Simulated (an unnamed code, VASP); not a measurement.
# Cross-check of ZrRu between VASP and the unnamed code

One calculation is typed for both programs; each brings its own data sets. How far apart do they land? The cell is taken from a series of runs on this material, whose earlier steps may have relaxed, scaled, displaced or heated it; both programs get it as it stands.

Calculated with the unnamed code; plane waves, with VASP 6.6.1 beside it; PBEsol.

## (1) The structure

The structure is cubic, space group Pm-3m (No. 221). Conventional cell: a = 3.233 Å, b = 3.233 Å, c = 3.233 Å, α = 90.00°, β = 90.00°, γ = 90.00°. Nearest to Zr lie 8 Ru at 2.80 Å. Nearest to Ru lie 8 Zr at 2.80 Å. Farther neighbours are not listed.

## (2) VASP: zone-centre phonons, PBEsol

Second derivatives magnify differences that forces hide, and they need a tight electronic threshold.

Lines of VASP's logs that name or quote its potential files are left out.

Input file INCAR:

```
SYSTEM = ZrRu
PREC = Accurate
ENCUT = 500
EDIFF = 1E-08
NELM = 120
ISMEAR = -1
SIGMA = 0.1
LREAL = .FALSE.
ALGO = Normal
GGA = PS
NBANDS = 19
LASPH = .TRUE.
LORBIT = 11
LWAVE = .FALSE.
LCHARG = .FALSE.
ISIF = 2
IBRION = 8
GGA_COMPAT = .FALSE.
KPAR = 2
```

Input file POSCAR:

```
ZrRu
1.0
    3.2326499095      0.0000000000      0.0000000000
    0.0000000000      3.2326499095      0.0000000000
    0.0000000000      0.0000000000      3.2326499095
Zr Ru
1 1
Direct
    0.5000000000      0.5000000000      0.5000000000
    0.0000000000      0.0000000000      0.0000000000
```

Input file KPOINTS:

```
Automatic mesh
0
Gamma
16 16 16
0 0 0
```

PAW data sets: Zr_sv and Ru_pv (PBE family, release 64).

Launch:

```bash
mpirun -np 2 vasp_std
```

Numbers of over 12 decimals in the logs are rounded to 6 here.

Log:

```text
[banner, memory and clock lines left out]
running    2 mpi-ranks, on    1 nodes
 distrk:  each k-point on    1 cores,    2 groups
 distr:  one band on    1 cores,    1 groups

 POSCAR found type information on POSCAR ZrRu
 POSCAR found :  2 types and       2 ions
|                                                                             |
|               ----> ADVICE to this user running VASP <----                  |
|                                                                             |
|     You enforced a specific xc type in the INCAR file but a different       |
|     [... a line on the potential file left out ...]
|     I HOPE YOU KNOW WHAT YOU ARE DOING!                                     |
|                                                                             |

 LDA part: xc-table for (Slater+PW92), standard interpolation
 POSCAR, INCAR and KPOINTS ok, starting setup
 FFT: planning ... GRIDC
 FFT: planning ... GRID_SOFT
 FFT: planning ... GRID
 WAVECAR not read
 entering main loop
       N       E                     dE             d eps       ncg     rms          rms(c)
DAV:   1     0.247747767295E+03    0.24775E+03   -0.14751E+04  6270   0.137E+03
DAV:   2    -0.101764786664E+02   -0.25792E+03   -0.25310E+03  6904   0.419E+02
DAV:   3    -0.213252184341E+02   -0.11149E+02   -0.11038E+02 10725   0.749E+01
DAV:   4    -0.215589796116E+02   -0.23376E+00   -0.23339E+00  7381   0.843E+00
DAV:   5    -0.215639152692E+02   -0.49357E-02   -0.49354E-02  8732   0.946E-01    0.188E+01
DAV:   6    -0.207243283732E+02    0.83959E+00   -0.19890E+00  6651   0.118E+01    0.708E+00
DAV:   7    -0.206803116372E+02    0.44017E-01   -0.19476E+00  7091   0.693E+00    0.401E+00
DAV:   8    -0.205337012017E+02    0.14661E+00   -0.86012E-01  6453   0.522E+00    0.102E+00
DAV:   9    -0.205353988259E+02   -0.16976E-02   -0.19672E-02  7021   0.133E+00    0.127E-01
DAV:  10    -0.205352378969E+02    0.16093E-03   -0.67758E-04  7345   0.227E-01    0.324E-02
DAV:  11    -0.205352399136E+02   -0.20168E-05   -0.66993E-05  9161   0.643E-02    0.153E-02
DAV:  12    -0.205352402523E+02   -0.33867E-06   -0.72591E-06  8117   0.207E-02    0.478E-03
DAV:  13    -0.205352398248E+02    0.42747E-06   -0.51758E-07  7760   0.574E-03    0.242E-03
DAV:  14    -0.205352397073E+02    0.11748E-06   -0.50534E-08  7849   0.176E-03    0.646E-04
DAV:  15    -0.205352397009E+02    0.64920E-08   -0.29034E-09  3453   0.502E-04
   1 F= -.20535240E+02 E0= -.20524574E+02  d E =-.213308E-01
 Linear response reoptimize wavefunctions to high precision
DAV:   1    -0.205352397059E+02   -0.50363E-08   -0.58730E-10  3759   0.192E-04
DAV:   2    -0.205352397059E+02   -0.12733E-10   -0.18142E-10  3327   0.865E-05
 Linear response DOF=           2
 Linear response progress:
  Degree of freedom:   1/  2
       N       E                     dE             d eps       ncg     rms          rms(c)
RMM:   1    -0.718585790465E+00   -0.71859E+00    0.33550E+00 17521   0.129E+01
RMM:   2    -0.655069355170E+00    0.63516E-01   -0.21309E-01 23386   0.243E+00    0.260E-01
RMM:   3    -0.657454761640E+00   -0.23854E-02   -0.36700E-02 26594   0.738E-01    0.894E-02
RMM:   4    -0.660312111121E+00   -0.28573E-02   -0.67305E-03 30378   0.263E-01    0.299E-02
RMM:   5    -0.660581177920E+00   -0.26907E-03   -0.86579E-04 32618   0.865E-02    0.220E-02
RMM:   6    -0.660514320107E+00    0.66858E-04   -0.86513E-05 31325   0.334E-02    0.154E-02
RMM:   7    -0.660334905344E+00    0.17941E-03   -0.18347E-05 30284   0.204E-02    0.268E-03
RMM:   8    -0.660355334401E+00   -0.20429E-04   -0.76463E-06 33447   0.942E-03    0.859E-04
RMM:   9    -0.660350995834E+00    0.43386E-05   -0.29350E-06 35056   0.469E-03    0.507E-04
RMM:  10    -0.660351280386E+00   -0.28455E-06   -0.28862E-06 36226   0.270E-03    0.251E-04
RMM:  11    -0.660352737178E+00   -0.14568E-05   -0.29294E-06 33741   0.190E-03    0.919E-05
RMM:  12    -0.660353737852E+00   -0.10007E-05   -0.23054E-06 34472   0.139E-03    0.462E-05
RMM:  13    -0.660354074336E+00   -0.33648E-06   -0.17921E-06 36984   0.105E-03    0.574E-05
RMM:  14    -0.660353680579E+00    0.39376E-06   -0.13621E-06 35169   0.843E-04    0.480E-05
[...]
RMM:  21    -0.660353349746E+00   -0.24215E-06   -0.29320E-07 28149   0.310E-04    0.795E-05
RMM:  22    -0.660355178931E+00   -0.18292E-05   -0.22960E-07 39150   0.336E-04    0.336E-05
RMM:  23    -0.660356027991E+00   -0.84906E-06   -0.17386E-07 36836   0.276E-04    0.148E-05
RMM:  24    -0.660356525124E+00   -0.49713E-06   -0.13864E-07 35662   0.238E-04    0.383E-06
RMM:  25    -0.660356640242E+00   -0.11512E-06   -0.10554E-07 33081   0.203E-04    0.246E-06
RMM:  26    -0.660356740323E+00   -0.10008E-06   -0.76851E-08 31911   0.183E-04    0.129E-06
RMM:  27    -0.660356769120E+00   -0.28797E-07   -0.57015E-08 29986   0.164E-04    0.178E-06
RMM:  28    -0.660356762017E+00    0.71031E-08   -0.37040E-08 21120   0.149E-04    0.311E-06
 first order change of Fermi-energy  -0.14556E-02
 force on displaced ion       1 direction 1 :  -6.431   0.000   0.000
 Linear response progress:
  Degree of freedom:   2/  2
       N       E                     dE             d eps       ncg     rms          rms(c)
RMM:   1    -0.554853082024E+00   -0.55485E+00    0.35931E+00 16925   0.494E+01
RMM:   2    -0.663766325332E+00   -0.10891E+00   -0.14298E-01 23729   0.252E+00    0.202E-01
RMM:   3    -0.663245908104E+00    0.52042E-03   -0.63629E-03 27536   0.421E-01    0.113E-01
RMM:   4    -0.662988857115E+00    0.25705E-03   -0.93097E-04 28969   0.167E-01    0.355E-02
RMM:   5    -0.662915524679E+00    0.73332E-04   -0.18331E-04 32252   0.570E-02    0.173E-02
RMM:   6    -0.662902720816E+00    0.12804E-04   -0.49716E-05 29004   0.241E-02    0.106E-02
RMM:   7    -0.662880663820E+00    0.22057E-04   -0.20731E-05 29376   0.149E-02    0.176E-03
RMM:   8    -0.662879387662E+00    0.12762E-05   -0.98627E-06 32667   0.652E-03    0.945E-04
RMM:   9    -0.662879080036E+00    0.30763E-06   -0.59524E-06 32589   0.345E-03    0.227E-04
RMM:  10    -0.662880273395E+00   -0.11934E-05   -0.42975E-06 32423   0.204E-03    0.137E-04
RMM:  11    -0.662881126002E+00   -0.85261E-06   -0.31322E-06 33679   0.136E-03    0.462E-05
RMM:  12    -0.662881406795E+00   -0.28079E-06   -0.22759E-06 33250   0.967E-04    0.267E-05
RMM:  13    -0.662881296198E+00    0.11060E-06   -0.16929E-06 35150   0.698E-04    0.256E-05
RMM:  14    -0.662881337085E+00   -0.40887E-07   -0.12692E-06 30171   0.552E-04    0.908E-06
RMM:  15    -0.662881418813E+00   -0.81728E-07   -0.95393E-07 32163   0.428E-04    0.628E-06
RMM:  16    -0.662881425737E+00   -0.69235E-08   -0.74191E-07 31741   0.331E-04    0.127E-05
RMM:  17    -0.662881447524E+00   -0.21787E-07   -0.58270E-07 32329   0.266E-04    0.148E-05
RMM:  18    -0.662881455299E+00   -0.77749E-08   -0.46679E-07 30220   0.219E-04    0.269E-05
RMM:  19    -0.662881467034E+00   -0.11735E-07   -0.37630E-07 29352   0.184E-04    0.252E-05
RMM:  20    -0.662881475065E+00   -0.80313E-08   -0.30851E-07 30139   0.155E-04    0.237E-05
RMM:  21    -0.662881477762E+00   -0.26966E-08   -0.24747E-07 28572   0.128E-04    0.298E-05
RMM:  22    -0.662881487926E+00   -0.10165E-07   -0.20895E-07 29277   0.112E-04    0.284E-05
 first order change of Fermi-energy   0.17656E-02
 force on displaced ion       2 direction 1 :  -6.449  -0.000   0.000
 Linear response finished
```

From OUTCAR (step 2):

```text
ion  position               nearest neighbor table
   1  0.500  0.500  0.500-   2 2.80   2 2.80   2 2.80   2 2.80   2 2.80   2 2.80   2 2.80   2 2.80

  LATTYP: Found a simple cubic cell.
 ALAT       =     3.2326499095

 Subroutine GETGRP returns: Found 48 space group operations
 (whereof 48 operations were pure point group operations)

The static configuration has the point symmetry O_h .

 Found    165 irreducible k-points:

   k-points           NKPTS =    165   k-points in BZ     NKDIM =    165   number of bands    NBANDS=     19

   dimension x,y,z NGX =    24 NGY =   24 NGZ =   24
   dimension x,y,z NGXF=    48 NGYF=   48 NGZF=   48

   ENCUT  =  500.0 eV  36.75 Ry    6.06 a.u.   5.89  5.89  5.89*2*pi/ulx,y,z

   NELECT =      26.0000    total number of electrons

 k-points in reciprocal lattice and weights: Automatic mesh
   0.00000000  0.00000000  0.00000000       0.000
   0.06250000  0.00000000  0.00000000       0.001
   0.12500000  0.00000000  0.00000000       0.001
   0.18750000  0.00000000  0.00000000       0.001
   0.25000000  0.00000000  0.00000000       0.001
   0.31250000  0.00000000  0.00000000       0.001
   0.37500000  0.00000000  0.00000000       0.001
   0.43750000  0.00000000  0.00000000       0.001
   0.50000000  0.00000000  0.00000000       0.001
[...]
0.50000000  0.50000000  0.43750000       0.001
   0.50000000  0.50000000  0.50000000       0.000

 average (electrostatic) potential at core
       1 -71.8883       2 -68.0037

  Total       -0.0037774     -0.0037774     -0.0037774     -0.0000000      0.0000000     -0.0000000
  in kB       -0.1791533     -0.1791533     -0.1791533     -0.0000000      0.0000000     -0.0000000
  external PRESSURE =      -0.1791533 kB  Pullay stress =       0.0000000 kB

  energy-cutoff  :      500.00
  volume of cell :       33.78
      direct lattice vectors                 reciprocal lattice vectors
     3.232649910  0.000000000  0.000000000     0.309343736  0.000000000  0.000000000
     0.000000000  3.232649910  0.000000000     0.000000000  0.309343736  0.000000000
     0.000000000  0.000000000  3.232649910     0.000000000  0.000000000  0.309343736

 POSITION                                       TOTAL-FORCE (eV/Angst)
 -----------------------------------------------------------------------------------
      1.61632      1.61632      1.61632         0.000000      0.000000      0.000000
      0.00000      0.00000      0.00000         0.000000      0.000000      0.000000
 -----------------------------------------------------------------------------------
    total drift:                                0.000000      0.000000     -0.000000

 Eigenvectors and eigenvalues of the dynamical matrix
 ----------------------------------------------------

   1 f  =    5.729233 THz    35.997832 2PiTHz  191.106640 cm-1    23.694193 meV
             X         Y         Z           dx          dy          dz
      1.616325  1.616325  1.616325     0.000000    0.724501   -0.000000
      0.000000  0.000000  0.000000     0.000000   -0.689274    0.000000

   2 f  =    5.729233 THz    35.997832 2PiTHz  191.106640 cm-1    23.694193 meV
             X         Y         Z           dx          dy          dz
      1.616325  1.616325  1.616325    -0.000000   -0.000000   -0.724501
      0.000000  0.000000  0.000000     0.000000    0.000000    0.689274

   3 f  =    5.729233 THz    35.997832 2PiTHz  191.106640 cm-1    23.694193 meV
             X         Y         Z           dx          dy          dz
      1.616325  1.616325  1.616325     0.724501   -0.000000   -0.000000
      0.000000  0.000000  0.000000    -0.689274    0.000000    0.000000

   4 f/i=    0.004016 THz     0.025236 2PiTHz    0.133974 cm-1     0.016611 meV
             X         Y         Z           dx          dy          dz
      1.616325  1.616325  1.616325     0.689274   -0.000000   -0.000000
      0.000000  0.000000  0.000000     0.724501    0.000000    0.000000

   5 f/i=    0.004016 THz     0.025236 2PiTHz    0.133974 cm-1     0.016611 meV
             X         Y         Z           dx          dy          dz
      1.616325  1.616325  1.616325     0.000000    0.689274   -0.000000
      0.000000  0.000000  0.000000     0.000000    0.724501    0.000000

   6 f/i=    0.004016 THz     0.025236 2PiTHz    0.133974 cm-1     0.016611 meV
             X         Y         Z           dx          dy          dz
      1.616325  1.616325  1.616325    -0.000000   -0.000000   -0.689274
      0.000000  0.000000  0.000000     0.000000    0.000000   -0.724501

 ELASTIC MODULI CONTR FROM IONIC RELAXATION (kBar)
 Direction    XX          YY          ZZ          XY          YZ          ZX
 --------------------------------------------------------------------------------
 XX           0.0000      0.0000      0.0000      0.0000      0.0000      0.0000
 YY           0.0000      0.0000      0.0000      0.0000      0.0000      0.0000
 ZZ           0.0000      0.0000      0.0000      0.0000      0.0000      0.0000
 XY           0.0000      0.0000      0.0000      0.0000      0.0000      0.0000
 YZ           0.0000      0.0000      0.0000      0.0000      0.0000      0.0000
 ZX           0.0000      0.0000      0.0000      0.0000      0.0000      0.0000
 --------------------------------------------------------------------------------
```

[end of part 1 of 2]

[Lines on the potential files, build, host, timing and source positions are cut from VASP's logs without a mark.]

[Logs are printed without paths, hosts, clocks, repeated set-up lines and the standing remarks that a program may print on its own settings, such as how far it seeks lower states.]

[Hosts, paths, dates, database ids (printed as entryN), source tags and the programs' standing remarks are cut or masked in the printed files.]

[VASP runs that did not converge can be left out without a line of their own.]
